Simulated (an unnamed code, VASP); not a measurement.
## Cross-check of TiS2 (P3m1) between VASP and the unnamed code

Wanted: the spread between two codes on one cell, functional and k mesh. The two relaxations start from unlike cells of this crystal (the structure described is the unnamed code's start), so only their ends are compared.

Main program and level: unnamed code; plane waves, with VASP 6.6.1 beside it; PBE.

## 1. The starting structure

It takes space group P3m1 (No. 156, trigonal). Conventional cell: a = 3.426 Å, b = 3.426 Å, c = 18.052 Å, α = 90.00°, β = 90.00°, γ = 120.00°. Nearest to Ti lie 6 S at 2.42 Å. Nearest to Ti lie 6 S at 2.42 to 2.43 Å. S has 3 Ti at 2.42 Å nearest. Nearest to S lie 3 Ti at 2.42 Å. Nearest to S lie 3 Ti at 2.43 Å. Farther neighbours and most contacts between anions are not listed.

Structure file:

```cif
data_structure
_symmetry_space_group_name_H-M 'P 1'
_symmetry_Int_Tables_number 1
_cell_length_a 3.4257
_cell_length_b 3.4257
_cell_length_c 18.0518
_cell_angle_alpha 90.000
_cell_angle_beta 90.000
_cell_angle_gamma 120.000
_cell_volume 183.47
loop_
_atom_site_label
_atom_site_type_symbol
_atom_site_fract_x
_atom_site_fract_y
_atom_site_fract_z
_atom_site_occupancy
Ti1 Ti 0.33333 0.66667 0.49979 1
Ti2 Ti 0.33333 0.66667 0.83708 1
Ti3 Ti 0.33333 0.66667 0.16314 1
S4 S 0.66667 0.33333 0.57746 1
S5 S 0.66667 0.33333 0.91468 1
S6 S 0.66667 0.33333 0.24088 1
S7 S 0.00000 0.00000 0.75928 1
S8 S 0.00000 0.00000 0.08559 1
S9 S 0.00000 0.00000 0.42209 1
```

## 2. The unnamed code: relaxation of cell and atoms, PBE

The unnamed code runs on its default PAW (the set named soft_2) files.

The relaxed volume is the usual yardstick between codes: in a stiff, nearly cubic crystal its relative difference is about their pressure difference at one cell divided by the bulk modulus.

input.yaml

```yaml
crystal:
  lattice:
    - [3.4257417, 0.0, 0.0]
    - [-1.7128708, 2.9667793, 0.0]
    - [0.0, 0.0, 18.0517645]
  atoms:
    - { symbol: Ti, position: [0.33333333, 0.66666667, 0.49978761] }
    - { symbol: Ti, position: [0.33333333, 0.66666667, 0.83708163] }
    - { symbol: Ti, position: [0.33333333, 0.66666667, 0.16314089] }
    - { symbol: S, position: [0.66666667, 0.33333333, 0.57745504] }
    - { symbol: S, position: [0.66666667, 0.33333333, 0.91468248] }
    - { symbol: S, position: [0.66666667, 0.33333333, 0.24087946] }
    - { symbol: S, position: [0.0, 0.0, 0.75928381] }
    - { symbol: S, position: [0.0, 0.0, 0.08559468] }
    - { symbol: S, position: [0.0, 0.0, 0.42209439] }
basis:
  ecutwfc: 420
  xc_grid: 2
hamiltonian:
  xc: pbe
kpoints:
  mp_grid: { grid: [13, 13, 3] }
scf:
  occupations: { method: fermi_dirac, width: 0.05 }
  max_iter: 150
output:
  forces: true
  stress: true
relax:
  f_tol: 0.01
  max_steps: 60
  cell: {}
checkpoint:
  write: "../pbe.run"
  compress: false
  write_wavefunctions: false
  write_every: 100000
```

On the command line:

```sh
$ dft run input.yaml --threads 1 --pin off --max-ram 2355MiB --backend cpu --events-out ev --progress --plain --runs-dir out
```

Numbers of over 12 decimals in the logs are rounded to 6 here.

Output:

```text
Engine: dft, x86_64-unknown-linux-gnu
Pseudopotentials: kind: paw
Pseudopotential: Ti, paw, valence charge 12, recommended cutoff 420 eV (normal), Ti.paw
Pseudopotential: S, paw, valence charge 6, recommended cutoff 420 eV (normal), S.paw
Functional definition: PBE
  parameter kappa = 0.804
  parameter beta = 0.066725
  exchange = pbe_x(kappa = kappa, mu = beta*pi^2/3)
  correlation = pbe_c(beta = beta)
Crystal: 9 atoms, lattice volume = 183.468 Å³
Basis set: ecut = 420 eV, 3577 PW (Γ), exchange–correlation on 48×48×250 points (8 copies of the dense FFT grid, shifted against one another)
Bands: 45, of which v1, the nominal top of the filled ones, is band 36 counted from 1 (35 counted from 0)
Symmetry: 6 space group operations
Space group: P3m1 (ITA 156), of the structure as read, at distance tolerance 5.7e-5 Å
k-points: 56 of 507 (time reversal used)
Non-local potential: Ti, projectors of the file, l = 0: 3, l = 1: 2, l = 2: 3, l = 3: 1
Non-local potential: S, projectors of the file, l = 0: 2, l = 1: 2, l = 2: 2
PAW form: soft (Blöchl's): semilocal exchange-correlation on the pseudo side does not see the compensation charge
PAW one-centre angular grid: Ti, 590 points (default); XC on 64 Gauss nodes
PAW one-centre angular grid: S, 110 points (default); XC on 64 Gauss nodes
Initial density: superposition of atomic densities (neutral atoms: chi_scale 0, normalization atom), corrected by the library's trained network
Initial wavefunctions: pseudopotential atomic-orbital guess
Functional: x = pbe(κ = 0.804, μ = 0.219515), c = pbe(β = 0.066725)
SCF iter   1: F=—  HF=-12923.081256 eV  |F-HF|=—  |Δ(HF+E_count)|=         —  Δρ=3.56e-3  dr2=4.33e-2  ethr=1.77e-3  ⟨swp⟩=5.9  Hψ=9634  notcnv=0
preconditioner: auto → LDOS  [metal: Δε(μ)=0.059 eV  Ē_g=6.504 eV  σ=0.050 eV  W_gap=0.27  n_scr=42 (ndim 8)  ℏωp=19.0 eV  f_vac=0.028  D(μ)=0.64/eV (n_scr^D=4)  β→1.0]
SCF iter   2: F=—  HF=-12923.149421 eV  |F-HF|=—  |Δ(HF+E_count)|=   6.82e-2  Δρ=1.31e-2  dr2=6.55e-1  ethr=6.02e-5  ⟨swp⟩=2.8  Hψ=5932  notcnv=0  defer=36
SCF iter   3: F=—  HF=-12923.077253 eV  |F-HF|=—  |Δ(HF+E_count)|=   7.22e-2  Δρ=8.98e-4  dr2=4.14e-3  ethr=6.02e-5  ⟨swp⟩=3.5  Hψ=5335  notcnv=0  defer=32
SCF iter   4: F=—  HF=-12923.076745 eV  |F-HF|=—  |Δ(HF+E_count)|=   5.08e-4  Δρ=3.15e-4  dr2=9.29e-4  ethr=5.75e-6  ⟨swp⟩=2.0  Hψ=3505  notcnv=0  defer=32
SCF iter   5: F=—  HF=-12923.076639 eV  |F-HF|=—  |Δ(HF+E_count)|=   1.06e-4  Δρ=1.39e-4  dr2=9.70e-5  ethr=1.29e-6  ⟨swp⟩=2.0  Hψ=3397  notcnv=0  defer=32
SCF iter   6: F=—  HF=-12923.076375 eV  |F-HF|=—  |Δ(HF+E_count)|=   2.64e-4  Δρ=3.56e-5  dr2=2.21e-6  ethr=1.35e-7  ⟨swp⟩=2.0  Hψ=3242  notcnv=0  defer=32
SCF iter   7: F=—  HF=-12923.076376 eV  |F-HF|=—  |Δ(HF+E_count)|=   1.36e-6  Δρ=2.29e-5  dr2=1.89e-6  ethr=3.06e-9  ⟨swp⟩=2.0  Hψ=4351  notcnv=0  defer=32
SCF iter   8: F=-12923.076376 eV  HF=-12923.076376 eV  |F-HF|=2.43e-8  |Δ(HF+E_count)|=   1.21e-7  Δρ=5.32e-6  dr2=5.76e-8  ethr=1.39e-10  ⟨swp⟩=3.3  Hψ=9174  notcnv=0
SCF 1 converged in 8 iterations: F = -12923.076376 eV  dr2 = 5.76e-8
  greatest PAW one-centre occupation: 0.999 electrons in one spin orbital (limit 2), on the Ti atom at site 0 (counted from 0), in its partial waves of l = 0
relax step   1: F+E_penalty+E_count = -12923.07637634 eV  Δ(F+E_penalty+E_count) = +0.000e0 eV  max|allowed force component| = 1.315e-1 eV/Å  Δτ_max = 0.0000 Å  P = +0.596 GPa  Ω = 183.468 Å³  (8 SCF iters, dr2 threshold 1.00e-7 eV, accepted)
[...]
relax step   8: F+E_penalty+E_count = -12923.10797533 eV  Δ(F+E_penalty+E_count) = -8.416e-5 eV  max|allowed force component| = 2.604e-3 eV/Å  Δτ_max = 0.0160 Å  P = +0.014 GPa  Ω = 199.185 Å³  energy of the carried Pulay correction = -2.034e-4 eV  (10 SCF iters, accepted)
[...]
relax step   9: F+E_penalty+E_count = -12923.10795746 eV  Δ(F+E_penalty+E_count) = +1.787e-5 eV  max|allowed force component| = 1.322e-3 eV/Å  Δτ_max = 0.0028 Å  P = -0.008 GPa  Ω = 199.620 Å³  energy of the carried Pulay correction = -2.319e-4 eV  (9 SCF iters, accepted)
[...]
relax step  10: F+E_penalty+E_count = -12923.10816038 eV  Δ(F+E_penalty+E_count) = -2.029e-4 eV  max|allowed force component| = 1.341e-3 eV/Å  Δτ_max = 0.0000 Å  P = -0.011 GPa  Ω = 199.620 Å³  stress off target by 1.21e-2 GPa  SCF on the basis re-selected at this cell (its energy is not comparable with the rows above)  (6 SCF iters)
basis re-selected at this cell: Δ(F+E_penalty+E_count) = -2.029e-4 eV, ΔP = -0.002 GPa vs the last step (what re-selecting the basis moved, of the pressure what is left beyond the Pulay correction that the steps carried, after the strain that the cell walked since its last selection, with what the two solves' SCF thresholds leave and, on support functions, any second-order correction that the steps lacked; it is no m [...]
SCF converged after 6 iterations
Free energy (F): -12923.108160 eV
Harris-Foulkes:  -12923.108160 eV  (|F-HF|=2.55e-11)
Internal energy: -12923.099113 eV  (E = F + TS)
E sigma→0 (E₀):  -12923.103637 eV
Entropy (-TS):   -0.009047 eV (-1.005 meV/atom)
Fermi energy:    5.917904 eV
--- Per-component energies (eV) ---
  E_band       = -778.676002
  E_kinetic    = 1453.891123
  E_local      = -6155.639176  (includes V_loc(G=0)·N_el)
  E_nonlocal   = 187.812449
  E_hartree    = 2581.260984
  E_xc         = -876.479909
  E_vxc        = -892.111968  (∫ρ·V_xc dr)
  E_paw        = -6740.146707  (= ΣΔE_a)
  E_vpaw       = -535.150841  (= ΣTr[D̂ρ^β])
  E_aug_tail   = 0.000394  (compensation charges beyond the density's cutoff)
  E_ewald      = -3373.798271
  E_smearing   = -0.009047  (= −TS)
  E_closure    = 0.000000  (closes the sum)
  Σ components = -12923.108160   (vs F -12923.108160, Δ=0.00e0)
--- Forces (eV/Å), atoms counted from 1 ---
  atom   1  Ti     0.00000000    -0.00000000     0.00000507
  atom   2  Ti    -0.00000000     0.00000000    -0.00005798
  atom   3  Ti     0.00000000    -0.00000000     0.00005604
  atom   4  S      0.00000000     0.00000000    -0.00101336
  atom   5  S      0.00000000     0.00000000    -0.00134115
  atom   6  S      0.00000000     0.00000000    -0.00113746
  atom   7  S      0.00000000    -0.00000000     0.00114627
  atom   8  S      0.00000000    -0.00000000     0.00132755
  atom   9  S     -0.00000000    -0.00000000     0.00101523
  max |Σ_I F_I| component: 2.12e-7 eV/Å
--- Stress (GPa, compression-positive) ---
       -0.012125      -0.000000       0.000000
       -0.000000      -0.012125      -0.000000
        0.000000      -0.000000      -0.007614
  P = ⅓ Tr σ = -0.0106 GPa (-0.106 kbar)
--- Relaxed structure (8 steps of the walk, 8 accepted, 2 SCFs on fresh bases) ---
  F+E_penalty+E_count = -12923.10816038 eV   max|allowed force component| = 1.341e-3 eV/Å   (the final SCF, on the basis selected at the relaxed cell)
  cell:  # Å, volume = 199.6197 Å³
    - [3.414329, -2.877134503313825e-8, 5.908559609697135e-18]
    - [-1.707165, 2.956896, -2.912803410295719e-17]
    - [3.113484087612612e-17, -1.5925769953392615e-16, 19.772516]
  atoms:
    - { symbol: Ti, position: [0.333333, 0.666667, 0.499995] }
    - { symbol: Ti, position: [0.333333, 0.666667, 0.833521] }
    - { symbol: Ti, position: [0.333333, 0.666667, 0.166484] }
    - { symbol: S, position: [0.666667, 0.333333, 0.571803] }
    - { symbol: S, position: [0.666667, 0.333333, 0.905329] }
    - { symbol: S, position: [0.666667, 0.333333, 0.238293] }
    - { symbol: S, position: [-4.735245412101609e-19, -1.4205736328454612e-18, 0.761712] }
    - { symbol: S, position: [-1.770990177174867e-18, -5.31297056598896e-18, 0.094676] }
    - { symbol: S, position: [-1.188076510961682e-18, -3.564229556005604e-18, 0.428187] }
```

Wall time 2.1 min (1 thread of AMD EPYC 9R45 (Zen 5), shared host); peak memory 0.71 GiB.

[end of part 1 of 2]

[Lines on the potential files, build, host, timing and source positions are cut from VASP's logs without a mark.]

[Logs are printed without paths, hosts, clocks, repeated set-up lines and the standing remarks that a program may print on its own settings, such as how far it seeks lower states.]

[Hosts, paths, dates, database ids (printed as entryN), source tags and the programs' standing remarks are cut or masked in the printed files.]

[VASP runs that did not converge can be left out without a line of their own.]
